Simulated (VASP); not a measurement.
# CuI (F-43m) in VASP: single point with PBE+U

Aim: the single point of CuI with PBE+U.

Program: VASP 6.6.1. These are calculated values, not measurements. Logs are shortened: lines on timing, memory, paths and dates and some standing lists are left out, and cuts for length are marked.

## 1. The cell of the first run

It takes space group F-43m (No. 216, cubic). Conventional cell: a = 6.063 Å, b = 6.063 Å, c = 6.063 Å, α = 90.00°, β = 90.00°, γ = 90.00°. Within 3.5 Å of Cu (site symmetry -43m) lie 4 I at 2.63 Å. Within 3.5 Å of I (site symmetry -43m) lie 4 Cu at 2.63 Å.

## 2. Single point, PBE+U

Contents of INCAR:

```
SYSTEM = CuI
PREC = Accurate ; ENCUT = 520
EDIFF = 1E-6 ; ISMEAR = -1
SIGMA = 0.05 ; LREAL = .FALSE.
LASPH = .TRUE. ; NELM = 150
ALGO = Normal ; ISIF = 2
LWAVE = .FALSE. ; LCHARG = .FALSE.
LMAXMIX = 4 ; LDAU = .TRUE.
LDAUTYPE = 2 ; LDAUL = 2 -1
LDAUU = 6 0 ; LDAUJ = 0 0
LDAUPRINT = 1 ; GGA = PE
NBANDS = 16
```

Contents of KPOINTS:

```
regular mesh
0
G
  5 5 5
  0 0 0
```

Contents of POSCAR:

```
CuI
1.0
    0.0000000000      3.0315000000      3.0315000000
    3.0315000000      0.0000000000      3.0315000000
    3.0315000000      3.0315000000      0.0000000000
Cu I
1 1
Direct
    0.2500000000      0.2500000000      0.2500000000
    0.0000000000      0.0000000000      0.0000000000
```

Potentials or basis: VASP PAW PBE potentials, release 64 (Cu, I).

Launch:

```console
$ cat potpaw_PBE.64/Cu/POTCAR potpaw_PBE.64/I/POTCAR > POTCAR
$ mpirun -np 1 vasp_std > vasp.out
```

OUTCAR:

```text
SYSTEM = CuI
   PREC = Accurate
   ENCUT = 520
   EDIFF = 1E-6
   ISMEAR = -1
   LREAL = .FALSE.
   LASPH = .TRUE.
   NELM = 150
   ISIF = 2
   GGA = PE

 ion  position               nearest neighbor table
   1  0.250  0.250  0.250-   2 2.63   2 2.63   2 2.63   2 2.63
   2  0.000  0.000  0.000-   1 2.63   1 2.63   1 2.63   1 2.63

  LATTYP: Found a face centered cubic cell.
 ALAT       =     6.0630000000

  Lattice vectors:

 A1 = (   0.0000000000,   3.0315000000,   3.0315000000)
 A2 = (   3.0315000000,   0.0000000000,   3.0315000000)
 A3 = (   3.0315000000,   3.0315000000,   0.0000000000)

Analysis of symmetry for initial positions (statically):
=====================================================================
 Subroutine PRICEL returns:
 Original cell was already a primitive cell.

 Routine SETGRP: Setting up the symmetry group for a
 face centered cubic supercell.

 Subroutine GETGRP returns: Found 24 space group operations
 (whereof 24 operations were pure point group operations)
 out of a pool of 48 trial point group operations.

The static configuration has the point symmetry T_d .

Analysis of symmetry for dynamics (positions and initial velocities):
=====================================================================
 Subroutine PRICEL returns:
 Original cell was already a primitive cell.

 Routine SETGRP: Setting up the symmetry group for a
 face centered cubic supercell.

 Subroutine GETGRP returns: Found 24 space group operations
 (whereof 24 operations were pure point group operations)
 out of a pool of 48 trial point group operations.

The dynamic configuration has the point symmetry T_d .

 Subroutine INISYM returns: Found 24 space group operations
 (whereof 24 operations are pure point group operations),
 and found     1 'primitive' translations

----------------------------------------------------------------------------------------

                                     Primitive cell

  volume of cell :      55.7189

  direct lattice vectors                    reciprocal lattice vectors
     0.000000000  3.031500000  3.031500000    -0.164934851  0.164934851  0.164934851
     3.031500000  0.000000000  3.031500000     0.164934851 -0.164934851  0.164934851
     3.031500000  3.031500000  0.000000000     0.164934851  0.164934851 -0.164934851

  length of vectors
     4.287188414  4.287188414  4.287188414     0.285675541  0.285675541  0.285675541

  position of ions in fractional coordinates (direct lattice)
     0.250000000  0.250000000  0.250000000
     0.000000000  0.000000000  0.000000000

  ion indices of the primitive-cell ions
   primitive index   ion index
                 1           1
                 2           2

----------------------------------------------------------------------------------------

 KPOINTS: regular mesh

Automatic generation of k-mesh.
 Grid dimensions read from file:
 generate k-points for:    5    5    5

 Generating k-lattice:

  Cartesian coordinates                     Fractional coordinates (reciprocal lattice)
    -0.032986970  0.032986970  0.032986970     0.200000000  0.000000000  0.000000000
     0.032986970 -0.032986970  0.032986970     0.000000000  0.200000000  0.000000000
     0.032986970  0.032986970 -0.032986970     0.000000000  0.000000000  0.200000000

  Length of vectors
     0.057135108  0.057135108  0.057135108

  Shift w.r.t. Gamma in fractional coordinates (k-lattice)
     0.000000000  0.000000000  0.000000000

 Subroutine IBZKPT returns following result:
 ===========================================

 Found     10 irreducible k-points:

 Following reciprocal coordinates:
            Coordinates               Weight
  0.000000  0.000000  0.000000      1.000000
  0.200000  0.000000  0.000000      8.000000
  0.400000  0.000000  0.000000      8.000000
  0.200000  0.200000  0.000000      6.000000
  0.400000  0.200000  0.000000     24.000000
 -0.400000  0.200000  0.000000     24.000000
 -0.200000  0.200000  0.000000     12.000000
  0.400000  0.400000  0.000000      6.000000
 -0.400000  0.400000  0.000000     12.000000
 -0.400000  0.400000  0.200000     24.000000
   k-points           NKPTS =     10   k-points in BZ     NKDIM =     10   number of bands    NBANDS=     16
   number of dos      NEDOS =    301   number of ions     NIONS =      2
   total plane-waves  NPLWV =  32768
   dimension x,y,z NGX =    32 NGY =   32 NGZ =   32
   dimension x,y,z NGXF=    64 NGYF=   64 NGZF=   64
   ions per type =               1   1
   NGX,Y,Z   is equivalent  to a cutoff of  12.41, 12.41, 12.41 a.u.
   NGXF,Y,Z  is equivalent  to a cutoff of  24.82, 24.82, 24.82 a.u.
 SYSTEM =  CuI
   PREC   = accura    normal or accurate (medium, high low for compatibility)
   ISTART =      0    job   : 0-new  1-cont  2-samecut
   ICHARG =      2    charge: 1-file 2-atom 10-const
   ISPIN  =      1    spin polarized calculation?
   LNONCOLLINEAR =      F non collinear calculations
   LSORBIT =      F    spin-orbit coupling
   LASPH  =      T    aspherical Exc in radial PAW
   ENCUT  =  520.0 eV  38.22 Ry    6.18 a.u.   7.97  7.97  7.97*2*pi/ulx,y,z
   NELM   =    150;   NELMIN=  2; NELMDL= -5     # of ELM steps
   EDIFF  = 0.1E-05   stopping-criterion for ELM
   LREAL  =      F    real-space projection
   EDIFFG = 0.1E-04   stopping-criterion for IOM
   NSW    =      0    number of steps for IOM
   IBRION =     -1    ionic relax: 0-MD 1-quasi-New 2-CG
   NFREE  =      0    steps in history (QN), initial steepest desc. (CG)
   ISIF   =      2    stress and relaxation
   ISYM   =      2    0-nonsym 1-usesym 2-fastsym
   POTIM  = 0.5000    time-step for ionic-motion
   TEBEG  =    0.0;   TEEND  =   0.0 temperature during run
   PSTRESS=    0.0 pullay stress
   NELECT =      18.0000    total number of electrons
   NUPDOWN=      -1.0000    fix difference up-down
   EMIN   =  10.00;   EMAX   =-10.00  energy-range for DOS
[... 5 lines left out ...]
     AMIX     =   0.40;   BMIX     =  1.00
     AMIX_MAG =   1.60;   BMIX_MAG =  1.00
  volume/ion in A,a.u.               =      27.86       188.00
  Fermi-wavevector in a.u.,A,eV,Ry     =   1.123306  2.122741 17.168055  1.261816
  Thomas-Fermi vector in A             =   2.259971
   LORBIT       =      0    0 simple, 1 ext, 2 COOP (PROOUT), +10 PAW based schemes
 LDA+U is selected, type is set to LDAUTYPE =  2
   angular momentum for each species LDAUL =     2   -1
   U (eV)           for each species LDAUU =   6.0  0.0
   J (eV)           for each species LDAUJ =   0.0  0.0
   GGA     = PE    functional components
   LHFCALC =     F    Hartree Fock is set to
   AEXX    =    0.0000 exact exchange contribution
   IVDW    =     0    specifies the selected vdW correction
   LEPSILON=     F    determine dielectric tensor
   LRPA    =     F    only Hartree local field effects (RPA)
 non-spin polarized calculation
  energy-cutoff  :      520.00
  volume of cell :       55.72
 maximum number of plane-waves:      1524
   NGX = 15   NGY = 15   NGZ = 15

atom =   1  type =  1  l = 2

 onsite density matrix

spin component  1

  0.9565  0.0000 -0.0000 -0.0000  0.0000
  0.0000  0.9565 -0.0000  0.0000 -0.0000
 -0.0000 -0.0000  0.9495 -0.0000  0.0000
 -0.0000  0.0000 -0.0000  0.9565 -0.0000
  0.0000 -0.0000  0.0000 -0.0000  0.9495

spin component  2

  0.9565  0.0000 -0.0000 -0.0000  0.0000
  0.0000  0.9565 -0.0000  0.0000 -0.0000
 -0.0000 -0.0000  0.9495 -0.0000  0.0000
 -0.0000  0.0000 -0.0000  0.9565 -0.0000
  0.0000 -0.0000  0.0000 -0.0000  0.9495

 occupancies and eigenvectors

  o =  0.9495  v =  0.0000 -0.0000 -0.8405  0.0000 -0.5418  0.0000  0.0000  0.0000  0.0000  0.0000      0.0000  0.0000  0.0000  0.0000  0.0000  0.0000  0.0000  0.0000  0.0000  0.0000
  o =  0.9495  v =  0.0000  0.0000  0.0000  0.0000  0.0000  0.0000 -0.0000 -0.8405  0.0000 -0.5418      0.0000  0.0000  0.0000  0.0000  0.0000  0.0000  0.0000  0.0000  0.0000  0.0000
  o =  0.9495  v =  0.0000 -0.0000 -0.5418  0.0000  0.8405  0.0000  0.0000  0.0000  0.0000  0.0000      0.0000  0.0000  0.0000  0.0000  0.0000  0.0000  0.0000  0.0000  0.0000  0.0000
  o =  0.9495  v =  0.0000  0.0000  0.0000  0.0000  0.0000  0.0000 -0.0000 -0.5418  0.0000  0.8405      0.0000  0.0000  0.0000  0.0000  0.0000  0.0000  0.0000  0.0000  0.0000  0.0000
  o =  0.9565  v =  1.0000  0.0000  0.0000  0.0000  0.0000  0.0000  0.0000  0.0000  0.0000  0.0000      0.0000  0.0000  0.0000  0.0000  0.0000  0.0000  0.0000  0.0000  0.0000  0.0000
  o =  0.9565  v =  0.0000  0.0000  0.0000  0.0000  0.0000  1.0000  0.0000  0.0000  0.0000  0.0000      0.0000  0.0000  0.0000  0.0000  0.0000  0.0000  0.0000  0.0000  0.0000  0.0000
  o =  0.9565  v =  0.0000  0.4691  0.0000  0.8831  0.0000  0.0000  0.0000  0.0000  0.0000  0.0000      0.0000  0.0000  0.0000  0.0000  0.0000  0.0000  0.0000  0.0000  0.0000  0.0000
  o =  0.9565  v =  0.0000  0.0000  0.0000  0.0000  0.0000  0.0000  0.4691  0.0000  0.8831  0.0000      0.0000  0.0000  0.0000  0.0000  0.0000  0.0000  0.0000  0.0000  0.0000  0.0000
  o =  0.9565  v =  0.0000  0.0000  0.0000  0.0000  0.0000  0.0000 -0.8831  0.0000  0.4691 -0.0000      0.0000  0.0000  0.0000  0.0000  0.0000  0.0000  0.0000  0.0000  0.0000  0.0000
  o =  0.9565  v =  0.0000 -0.8831  0.0000  0.4691 -0.0000  0.0000  0.0000  0.0000  0.0000  0.0000      0.0000  0.0000  0.0000  0.0000  0.0000  0.0000  0.0000  0.0000  0.0000  0.0000

 number of electron      18.0000015 magnetization

 Free energy of the ion-electron system (eV)
  ---------------------------------------------------
  ext. energy  EPLUGINS =         0.00000000
  ---------------------------------------------------
  free energy    TOTEN  =        -3.98730189 eV

  energy without entropy =       -3.98730189  energy(sigma->0) =       -3.98730189

 E-fermi :   4.7640     XC(G=0):  -8.8650

 val. band max:        3.6801308027   @ k =   0.0000   0.0000   0.0000
 cond. band min:       5.7286707215   @ k =   0.0000   0.0000   0.0000
 fundamental gap:      2.0485399188
 Fermi energy:         4.7639694553

 k-point     1 :       0.0000    0.0000    0.0000
  band No.  band energies     occupation
      1      -9.5496      2.00000
      2      -0.0927      2.00000
      3      -0.0927      2.00000
      4      -0.0927      2.00000
      5       1.0442      2.00000
      6       1.0442      2.00000
[... 8 lines left out ...]
     15      13.8288      0.00000
     16      13.8288      0.00000
[... 153 lines left out ...]
 k-point    10 :      -0.4000    0.4000    0.2000
  band No.  band energies     occupation
      1      -8.8935      2.00000
      2      -0.7462      2.00000
      3      -0.2380      2.00000
      4       0.1834      2.00000
      5       0.9955      2.00000
      6       1.0514      2.00000
[... 8 lines left out ...]
     15      14.9833      0.00000
     16      17.3184      0.00000

------------------------ aborting loop because EDIFF is reached ----------------------------------------

  FORCE on cell =-STRESS in cart. coord.  units (eV):
  Direction    XX          YY          ZZ          XY          YZ          ZX
  --------------------------------------------------------------------------------------
  -------------------------------------------------------------------------------------
  Total        0.4123438      0.4123438      0.4123438     -0.0000000      0.0000000      0.0000000
  in kB       11.8567946     11.8567946     11.8567946     -0.0000000      0.0000000      0.0000000
  external PRESSURE =      11.8567946 kB  Pullay stress =       0.0000000 kB

 VOLUME and BASIS-vectors are now :
 -----------------------------------------------------------------------------
  energy-cutoff  :      520.00
  volume of cell :       55.72
      direct lattice vectors                 reciprocal lattice vectors
     0.000000000  3.031500000  3.031500000    -0.164934851  0.164934851  0.164934851
     3.031500000  0.000000000  3.031500000     0.164934851 -0.164934851  0.164934851
     3.031500000  3.031500000  0.000000000     0.164934851  0.164934851 -0.164934851

 POSITION                                       TOTAL-FORCE (eV/Angst)
 -----------------------------------------------------------------------------------
      1.51575      1.51575      1.51575        -0.000000     -0.000000     -0.000000
      0.00000      0.00000      0.00000         0.000000      0.000000      0.000000
 -----------------------------------------------------------------------------------
    total drift:                                0.000001      0.000001      0.000001

  FREE ENERGIE OF THE ION-ELECTRON SYSTEM (eV)
  ---------------------------------------------------
  free  energy   TOTEN  =        -3.9873018909 eV

  energy  without entropy=       -3.9873018908  energy(sigma->0) =       -3.98730189
```

Run time: 11 s. Hardware: 1 thread of AMD EPYC 7R43 (Zen 3), shared host; peak memory 0.14 GiB.

Results:

| Item | Value |
| --- | --- |
| Free energy | -3.9873 eV |
| Pressure | 1.2 GPa |
| Band gap on the k mesh | 2.05 eV |

Levels at points of the mesh, in eV from the valence-band top:
```
           k point  band 6  band 7  band 8  band 9  band 10  band 11  band 12  band 13
(0.00, 0.00, 0.00)   -2.64    0.00    0.00    0.00     2.05     5.76     5.76     5.76
```

Eigenvalues of the final occupation matrices:
| site | spin | trace | eigenvalues |
| --- | --- | --- | --- |
| site 1 d | 1 | 4.77 | 0.95 0.95 0.96 0.96 0.96 |
| site 1 d | 2 | 4.77 | 0.95 0.95 0.96 0.96 0.96 |

Caveat: spin-orbit coupling is left out, which moves the levels of the heavy elements.
